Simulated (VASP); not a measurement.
# ScB2 (P3m1) in VASP: notebook

Runs on ScB2. Level: r2SCAN. Tasks: single point.

All numbers are computed with VASP 6.6.1; they aren't measurements. Logs are shortened: lines on timing, memory, paths and dates and some standing lists are left out, and cuts for length are marked.

### Step 1. The cell of the first run

Symmetry: P3m1, No. 156, trigonal system. The conventional cell has a = 3.150 Å, b = 3.150 Å, c = 3.520 Å, α = 90.00°, β = 90.00°, γ = 120.00°. Sc (site symmetry 3m) has 12 B at 2.40 to 2.67 Å and 6 Sc at 3.15 Å within 3.2 Å. B (site symmetry 3m) has 3 B at 1.83 Å and 3 Sc at 2.40 Å within 2.4 Å. B (site symmetry 3m) has 3 B at 1.83 Å within 2.4 Å.

### Step 2. Single point, r2SCAN

POSCAR

```
ScB2
1.0
    3.1500000000      0.0000000000      0.0000000000
   -1.5750000000      2.7279800000      0.0000000000
    0.0000000000      0.0000000000      3.5200000000
Sc B
1 2
Direct
    0.0000000000      0.0000000000      0.0000000000
    0.3333333333      0.6666666667      0.4431818182
    0.6666666667      0.3333333333      0.5000000000
```

INCAR.step1

```
SYSTEM = ScB2
PREC     = Accurate       ! precision mode
ENCUT    = 520            ! plane-wave cutoff, eV
ISMEAR   = -1             ! smearing method
SIGMA    = 0.1            ! smearing width, eV
LREAL    = .FALSE.        ! projectors in reciprocal space
LASPH    = .TRUE.         ! aspherical terms in the spheres
NELM     = 80             ! most SCF steps
NBANDS   = 16             ! bands
GGA      = PE             ! functional
ALGO     = Normal         ! electronic algorithm
EDIFF    = 1E-4           ! SCF threshold, eV
LWAVE    = .TRUE.         ! write WAVECAR
LCHARG   = .FALSE.        ! write CHGCAR
```

INCAR.step2

```
SYSTEM = ScB2
PREC     = Accurate       ! precision mode
ENCUT    = 520            ! plane-wave cutoff, eV
EDIFF    = 1E-7           ! SCF threshold, eV
ISMEAR   = -1             ! smearing method
SIGMA    = 0.1            ! smearing width, eV
LREAL    = .FALSE.        ! projectors in reciprocal space
LASPH    = .TRUE.         ! aspherical terms in the spheres
NELM     = 80             ! most SCF steps
ALGO     = Normal         ! electronic algorithm
ISIF     = 2              ! what is computed and relaxed
LWAVE    = .FALSE.        ! write WAVECAR
LCHARG   = .TRUE.         ! write CHGCAR
METAGGA  = R2SCAN         ! meta-GGA
LMIXTAU  = .TRUE.       
LELF     = .TRUE.         ! ELF
LVHAR    = .TRUE.       
NBANDS   = 16             ! bands
ISTART   = 1
```

KPOINTS

```
Automatic mesh
0
G
  12 12 10
  0 0 0
```

Potentials or basis: VASP PAW PBE potentials, release 64 (Sc_sv, B).

Started as:

```
cat potpaw_PBE.64/Sc_sv/POTCAR potpaw_PBE.64/B/POTCAR > POTCAR
cp INCAR.step1 INCAR
mpirun -np 1 vasp_std > vasp.out
cp INCAR.step2 INCAR
mpirun -np 1 vasp_std > vasp.out
```

OUTCAR:

```text
SYSTEM = ScB2
   PREC = Accurate
   ENCUT = 520
   EDIFF = 1E-7
   ISMEAR = -1
   LREAL = .FALSE.
   LASPH = .TRUE.
   NELM = 80
   ISIF = 2
   METAGGA = R2SCAN
   ISTART = 1

 ion  position               nearest neighbor table
   1  0.000  0.000  0.000-   2 2.40   2 2.40   2 2.40   3 2.53   3 2.53   3 2.53   3 2.53   3 2.53
                             3 2.53   2 2.67   2 2.67   2 2.67
   2  0.333  0.667  0.443-   3 1.83   3 1.83   3 1.83   1 2.40   1 2.40   1 2.40   1 2.67   1 2.67
                             1 2.67
   3  0.667  0.333  0.500-   2 1.83   2 1.83   2 1.83   1 2.53   1 2.53   1 2.53   1 2.53   1 2.53
                             1 2.53

  LATTYP: Found a hexagonal cell.
 ALAT       =     3.1500000000
 C/A-ratio  =     1.1174603175

  Lattice vectors:

 A1 = (   3.1500000000,   0.0000000000,   0.0000000000)
 A2 = (  -1.5750000000,   2.7279800000,   0.0000000000)
 A3 = (   0.0000000000,   0.0000000000,   3.5200000000)

Analysis of symmetry for initial positions (statically):
=====================================================================
 Subroutine PRICEL returns:
 Original cell was already a primitive cell.

 Routine SETGRP: Setting up the symmetry group for a
 hexagonal supercell.

 Subroutine GETGRP returns: Found  6 space group operations
 (whereof  6 operations were pure point group operations)
 out of a pool of 24 trial point group operations.

The static configuration has the point symmetry C_3v.

Analysis of symmetry for dynamics (positions and initial velocities):
=====================================================================
 Subroutine PRICEL returns:
 Original cell was already a primitive cell.

 Routine SETGRP: Setting up the symmetry group for a
 hexagonal supercell.

 Subroutine GETGRP returns: Found  6 space group operations
 (whereof  6 operations were pure point group operations)
 out of a pool of 24 trial point group operations.

The dynamic configuration has the point symmetry C_3v.

 Subroutine INISYM returns: Found  6 space group operations
 (whereof  6 operations are pure point group operations),
 and found     1 'primitive' translations

----------------------------------------------------------------------------------------

                                     Primitive cell

  volume of cell :      30.2478

  direct lattice vectors                    reciprocal lattice vectors
     3.150000000  0.000000000  0.000000000     0.317460317  0.183285801  0.000000000
    -1.575000000  2.727980000  0.000000000     0.000000000  0.366571602  0.000000000
     0.000000000  0.000000000  3.520000000     0.000000000  0.000000000  0.284090909

  length of vectors
     3.150000000  3.149999981  3.520000000     0.366571600  0.366571602  0.284090909

  position of ions in fractional coordinates (direct lattice)
     0.000000000  0.000000000  0.000000000
     0.333333333  0.666666667  0.443181818
     0.666666667  0.333333333  0.500000000

  ion indices of the primitive-cell ions
   primitive index   ion index
                 1           1
                 2           2
                 3           3

----------------------------------------------------------------------------------------

 KPOINTS: Automatic mesh

Automatic generation of k-mesh.
 Grid dimensions read from file:
 generate k-points for:   12   12   10

 Generating k-lattice:

  Cartesian coordinates                     Fractional coordinates (reciprocal lattice)
     0.026455026  0.015273817  0.000000000     0.083333333 -0.000000000  0.000000000
     0.000000000  0.030547634  0.000000000     0.000000000  0.083333333  0.000000000
     0.000000000  0.000000000  0.028409091     0.000000000  0.000000000  0.100000000

  Length of vectors
     0.030547633  0.030547634  0.028409091

  Shift w.r.t. Gamma in fractional coordinates (k-lattice)
     0.000000000  0.000000000  0.000000000

 Subroutine IBZKPT returns following result:
 ===========================================

 Found    162 irreducible k-points:

 Following reciprocal coordinates:
            Coordinates               Weight
  0.000000  0.000000  0.000000      1.000000
  0.083333 -0.000000  0.000000      6.000000
  0.166667  0.000000  0.000000      6.000000
  0.250000 -0.000000  0.000000      6.000000
  0.333333  0.000000  0.000000      6.000000
  0.416667 -0.000000  0.000000      6.000000
[... 16 lines left out ...]
  0.166667  0.000000  0.100000      6.000000
  0.000000  0.166667  0.100000      6.000000
 [... further k-points ...]
   k-points           NKPTS =    162   k-points in BZ     NKDIM =    162   number of bands    NBANDS=     16
   number of dos      NEDOS =    301   number of ions     NIONS =      3
   total plane-waves  NPLWV =  16128
   dimension x,y,z NGX =    24 NGY =   24 NGZ =   28
   dimension x,y,z NGXF=    48 NGYF=   48 NGZF=   56
   ions per type =               1   2
   NGX,Y,Z   is equivalent  to a cutoff of  12.67, 12.67, 13.22 a.u.
   NGXF,Y,Z  is equivalent  to a cutoff of  25.33, 25.33, 26.45 a.u.
 SYSTEM =  ScB2
   PREC   = accura    normal or accurate (medium, high low for compatibility)
   ISTART =      1    job   : 0-new  1-cont  2-samecut
   ICHARG =      0    charge: 1-file 2-atom 10-const
   ISPIN  =      1    spin polarized calculation?
   LNONCOLLINEAR =      F non collinear calculations
   LSORBIT =      F    spin-orbit coupling
   LASPH  =      T    aspherical Exc in radial PAW
   ENCUT  =  520.0 eV  38.22 Ry    6.18 a.u.   5.86  5.86  6.54*2*pi/ulx,y,z
   NELM   =     80;   NELMIN=  2; NELMDL=  0     # of ELM steps
   EDIFF  = 0.1E-06   stopping-criterion for ELM
   LREAL  =      F    real-space projection
   EDIFFG = 0.1E-05   stopping-criterion for IOM
   NSW    =      0    number of steps for IOM
   IBRION =     -1    ionic relax: 0-MD 1-quasi-New 2-CG
   NFREE  =      0    steps in history (QN), initial steepest desc. (CG)
   ISIF   =      2    stress and relaxation
   ISYM   =      2    0-nonsym 1-usesym 2-fastsym
   POTIM  = 0.5000    time-step for ionic-motion
   TEBEG  =    0.0;   TEEND  =   0.0 temperature during run
   PSTRESS=    0.0 pullay stress
   NELECT =      17.0000    total number of electrons
   NUPDOWN=      -1.0000    fix difference up-down
   EMIN   =  10.00;   EMAX   =-10.00  energy-range for DOS
   EFERMI =   0.00;   METHOD = LEGACY
   ISMEAR =    -1;   SIGMA  =   0.10  broadening in eV -4-tet -1-fermi 0-gaus
   EFERMI_NEDOS =   21; number of points for ismear=-14 and -15
   IALGO  =     38    algorithm
   IMIX   =      4    mixing-type and parameters
     AMIX     =   0.40;   BMIX     =  1.00
     AMIX_MAG =   1.60;   BMIX_MAG =  1.00
  volume/ion in A,a.u.               =      10.08        68.04
  Fermi-wavevector in a.u.,A,eV,Ry     =   1.351013  2.553045 24.833862  1.825237
  Thomas-Fermi vector in A             =   2.478470
   LORBIT       =      0    0 simple, 1 ext, 2 COOP (PROOUT), +10 PAW based schemes
   METAGGA = R2SCAN    functional components
   LHFCALC =     F    Hartree Fock is set to
   AEXX    =    0.0000 exact exchange contribution
   IVDW    =     0    specifies the selected vdW correction
   LEPSILON=     F    determine dielectric tensor
   LRPA    =     F    only Hartree local field effects (RPA)
 non-spin polarized calculation
  energy-cutoff  :      520.00
  volume of cell :       30.25
 maximum number of plane-waves:       828
   NGX = 11   NGY = 11   NGZ = 13

 number of electron      17.0000002 magnetization

 Free energy of the ion-electron system (eV)
  ---------------------------------------------------
  ext. energy  EPLUGINS =         0.00000000
  ---------------------------------------------------
  free energy    TOTEN  =       -28.55742870 eV

  energy without entropy =      -28.53065649  energy(sigma->0) =      -28.54404260

 E-fermi :   6.1070     XC(G=0): -12.6721

 val. band max:        6.1032005344   @ k =   0.0833   0.0833   0.0000
 cond. band min:       6.1153067027   @ k =   0.1667   0.0000   0.0000
 fundamental gap:      0.0121061683
 Fermi energy:         6.1069935089

 k-point     1 :       0.0000    0.0000    0.0000
  band No.  band energies     occupation
      1     -44.3078      2.00000
      2     -22.0810      2.00000
      3     -21.7619      2.00000
      4     -21.7619      2.00000
      5      -6.3504      2.00000
      6       4.1850      2.00000
[... 8 lines left out ...]
     15      12.9471      0.00000
     16      13.1215      0.00000

 k-point     2 :       0.0833   -0.0000    0.0000
  band No.  band energies     occupation
      1     -44.3031      2.00000
      2     -22.0745      2.00000
      3     -21.7981      2.00000
      4     -21.7697      2.00000
      5      -6.2159      2.00000
      6       4.1491      2.00000
[... 8 lines left out ...]
     15      13.6695      0.00000
     16      13.6943      0.00000

 k-point     3 :       0.1667    0.0000    0.0000
  band No.  band energies     occupation
      1     -44.2903      2.00000
      2     -22.0570      2.00000
      3     -21.8956      2.00000
      4     -21.7910      2.00000
      5      -5.8210      2.00000
      6       3.4582      2.00000
[... 8 lines left out ...]
     15      14.3406      0.00000
     16      15.1712      0.00000

 k-point     4 :       0.2500   -0.0000    0.0000
  band No.  band energies     occupation
      1     -44.2728      2.00000
      2     -22.0387      2.00000
      3     -22.0206      2.00000
      4     -21.8199      2.00000
      5      -5.1875      2.00000
      6       2.0655      2.00000
[... 8 lines left out ...]
     15      14.4391      0.00000
     16      16.4389      0.00000

 k-point     5 :       0.3333    0.0000    0.0000
  band No.  band energies     occupation
      1     -44.2553      2.00000
      2     -22.1554      2.00000
      3     -22.0075      2.00000
      4     -21.8486      2.00000
      5      -4.3436      2.00000
      6       0.6106      2.00000
[... 8 lines left out ...]
     15      14.7474      0.00000
     16      16.1865      0.00000

 k-point     6 :       0.4167   -0.0000    0.0000
  band No.  band energies     occupation
      1     -44.2424      2.00000
      2     -22.2470      2.00000
      3     -21.9899      2.00000
      4     -21.8696      2.00000
      5      -3.3204      2.00000
      6      -0.7962      2.00000
[... 8 lines left out ...]
     15      14.9892      0.00000
     16      15.6850      0.00000
[... 267 lines left out ...]
 k-point    21 :       0.0833   -0.0000    0.1000
  band No.  band energies     occupation
      1     -44.3021      2.00000
      2     -22.0926      2.00000
      3     -21.7966      2.00000
      4     -21.7684      2.00000
      5      -6.1048      2.00000
      6       3.4657      2.00000
[... 8 lines left out ...]
     15      13.7063      0.00000
     16      14.2085      0.00000

 k-point    22 :       0.0000    0.0833    0.1000
  band No.  band energies     occupation
      1     -44.3021      2.00000
      2     -22.0926      2.00000
      3     -21.7967      2.00000
      4     -21.7684      2.00000
      5      -6.1048      2.00000
      6       3.4747      2.00000
[... 8 lines left out ...]
     15      13.6486      0.00000
     16      13.8061      0.00000

 k-point    23 :       0.1667    0.0000    0.1000
  band No.  band energies     occupation
      1     -44.2893      2.00000
      2     -22.0745      2.00000
      3     -21.8936      2.00000
      4     -21.7896      2.00000
      5      -5.7199      2.00000
      6       3.3308      2.00000
[... 8 lines left out ...]
     15      14.0496      0.00000
     16      15.1935      0.00000

 k-point    24 :       0.0000    0.1667    0.1000
  band No.  band energies     occupation
      1     -44.2893      2.00000
      2     -22.0744      2.00000
      3     -21.8938      2.00000
      4     -21.7895      2.00000
      5      -5.7201      2.00000
      6       3.5066      2.00000
[... 8 lines left out ...]
     15      14.4880      0.00000
     16      15.0402      0.00000

 [... further k-points ...]
[... 5 lines left out ...]
  --------------------------------------------------------------------------------------
  -------------------------------------------------------------------------------------
  Total        0.3261964      0.3261964      0.4227445     -0.0000000     -0.0000000      0.0000000
  in kB       17.2780749     17.2780747     22.3920668     -0.0000000     -0.0000000      0.0000000
  external PRESSURE =      18.9827388 kB  Pullay stress =       0.0000000 kB

 VOLUME and BASIS-vectors are now :
 -----------------------------------------------------------------------------
  energy-cutoff  :      520.00
  volume of cell :       30.25
      direct lattice vectors                 reciprocal lattice vectors
     3.150000000  0.000000000  0.000000000     0.317460317  0.183285801  0.000000000
    -1.575000000  2.727980000  0.000000000     0.000000000  0.366571602  0.000000000
     0.000000000  0.000000000  3.520000000     0.000000000  0.000000000  0.284090909

 POSITION                                       TOTAL-FORCE (eV/Angst)
 -----------------------------------------------------------------------------------
      0.00000      0.00000      0.00000         0.000000      0.000000     -1.007924
     -0.00000      1.81865      1.56000        -0.000000      0.000000      2.026250
      1.57500      0.90933      1.76000        -0.000000      0.000000     -1.018326
 -----------------------------------------------------------------------------------
    total drift:                                0.000000      0.000000     -0.000828

  FREE ENERGIE OF THE ION-ELECTRON SYSTEM (eV)
  ---------------------------------------------------
  free  energy   TOTEN  =       -28.5574287024 eV

  energy  without entropy=      -28.5306564932  energy(sigma->0) =      -28.54404260
```

Wall time 5.7 min (1 thread of Intel Xeon 8259CL, shared host); peak memory 0.21 GiB.

Results:

```yaml
Free_energy: -28.5574 eV
Pressure: 1.9 GPa
Largest_force: 2.026 eV/Å
Band_gap_on_the_k_mesh: zero (an odd number of electrons rules out a gap without spin polarisation)
```

Forces in eV/Å, atoms in the order of the input:
```
Sc   0.000  0.000 -1.008
B    0.000  0.000  2.026
B    0.000  0.000 -1.018
```

Stress tensor (GPa, compression positive):
```
1.73 0.00 0.00
0.00 1.73 0.00
0.00 0.00 2.24
```

Caveat: the PAW data sets were made with another functional, which shifts forces and pressure a little; an odd number of electrons without spin polarisation forces a metal; a magnetic or distorted state may lie lower.

### Step 3. Single point, r2SCAN

Changes to POSCAR since step 2:

```diff
@@ -9,3 +9,3 @@
     0.0000000000      0.0000000000      0.0000000000
-    0.3333333333      0.6666666667      0.4431818182
+    0.3333333333      0.6666666667      0.5568181818
     0.6666666667      0.3333333333      0.5000000000
```

INCAR.step1

```
SYSTEM = ScB2
PREC = Accurate
ENCUT = 520
ISMEAR = -1
SIGMA = 0.1
LREAL = .False.
LASPH = .True.
NELM = 80
NBANDS = 16
GGA = PE
ALGO = Normal
EDIFF = 1E-4
LWAVE = .True.
LCHARG = .False.
```

INCAR.step2

```
SYSTEM = ScB2
PREC = Accurate
ENCUT = 520
EDIFF = 1E-6
ISMEAR = -1
SIGMA = 0.1
LREAL = .False.
LASPH = .True.
NELM = 80
ALGO = Normal
ISIF = 2
LWAVE = .False.
LCHARG = .False.
METAGGA = R2SCAN
LMIXTAU = .True.
NBANDS = 16
ISTART = 1
```

KPOINTS

```
Automatic mesh
0
Gamma
  12 12 10
  0 0 0
```

Potentials or basis: VASP PAW PBE potentials, release 64 (Sc_sv, B).

Started as:

```
cat potpaw_PBE.64/Sc_sv/POTCAR potpaw_PBE.64/B/POTCAR > POTCAR
cp INCAR.step1 INCAR
mpirun -np 1 vasp_std > vasp.out
cp INCAR.step2 INCAR
mpirun -np 1 vasp_std > vasp.out
```

It took 4.5 min on 1 thread of Intel Xeon 8259CL, shared host; peak memory 0.21 GiB.

It converged, with:

```yaml
Free_energy: -28.5574 eV
Pressure: 1.9 GPa
Largest_force: 2.026 eV/Å
Band_gap_on_the_k_mesh: zero (an odd number of electrons rules out a gap without spin polarisation)
```

Forces on the atoms (eV/Å):
```
Sc   0.000  0.000  1.008
B    0.000  0.000 -2.026
B    0.000  0.000  1.018
```

Stress tensor (GPa, compression positive):
```
1.72 0.00 0.00
0.00 1.72 0.00
0.00 0.00 2.24
```

Levels at points of the mesh, in eV from the Fermi level:
```csv
k point,band 6,band 7,band 8,band 9,band 10,band 11
"(0.00, 0.00, 0.00)",-1.92,-1.00,-1.00,-0.24,4.19,4.19
"(0.50, 0.00, 0.00)",-8.06,-2.16,-2.08,-0.32,3.53,3.54
"(0.00, 0.00, 0.50)",-6.24,0.38,0.38,1.96,1.96,2.75
"(0.50, 0.00, 0.50)",-6.62,-3.11,-2.32,-1.92,4.59,5.41
```

Caveat: the PAW data sets were made with another functional, which shifts forces and pressure a little; an odd number of electrons without spin polarisation forces a metal; a magnetic or distorted state may lie lower.
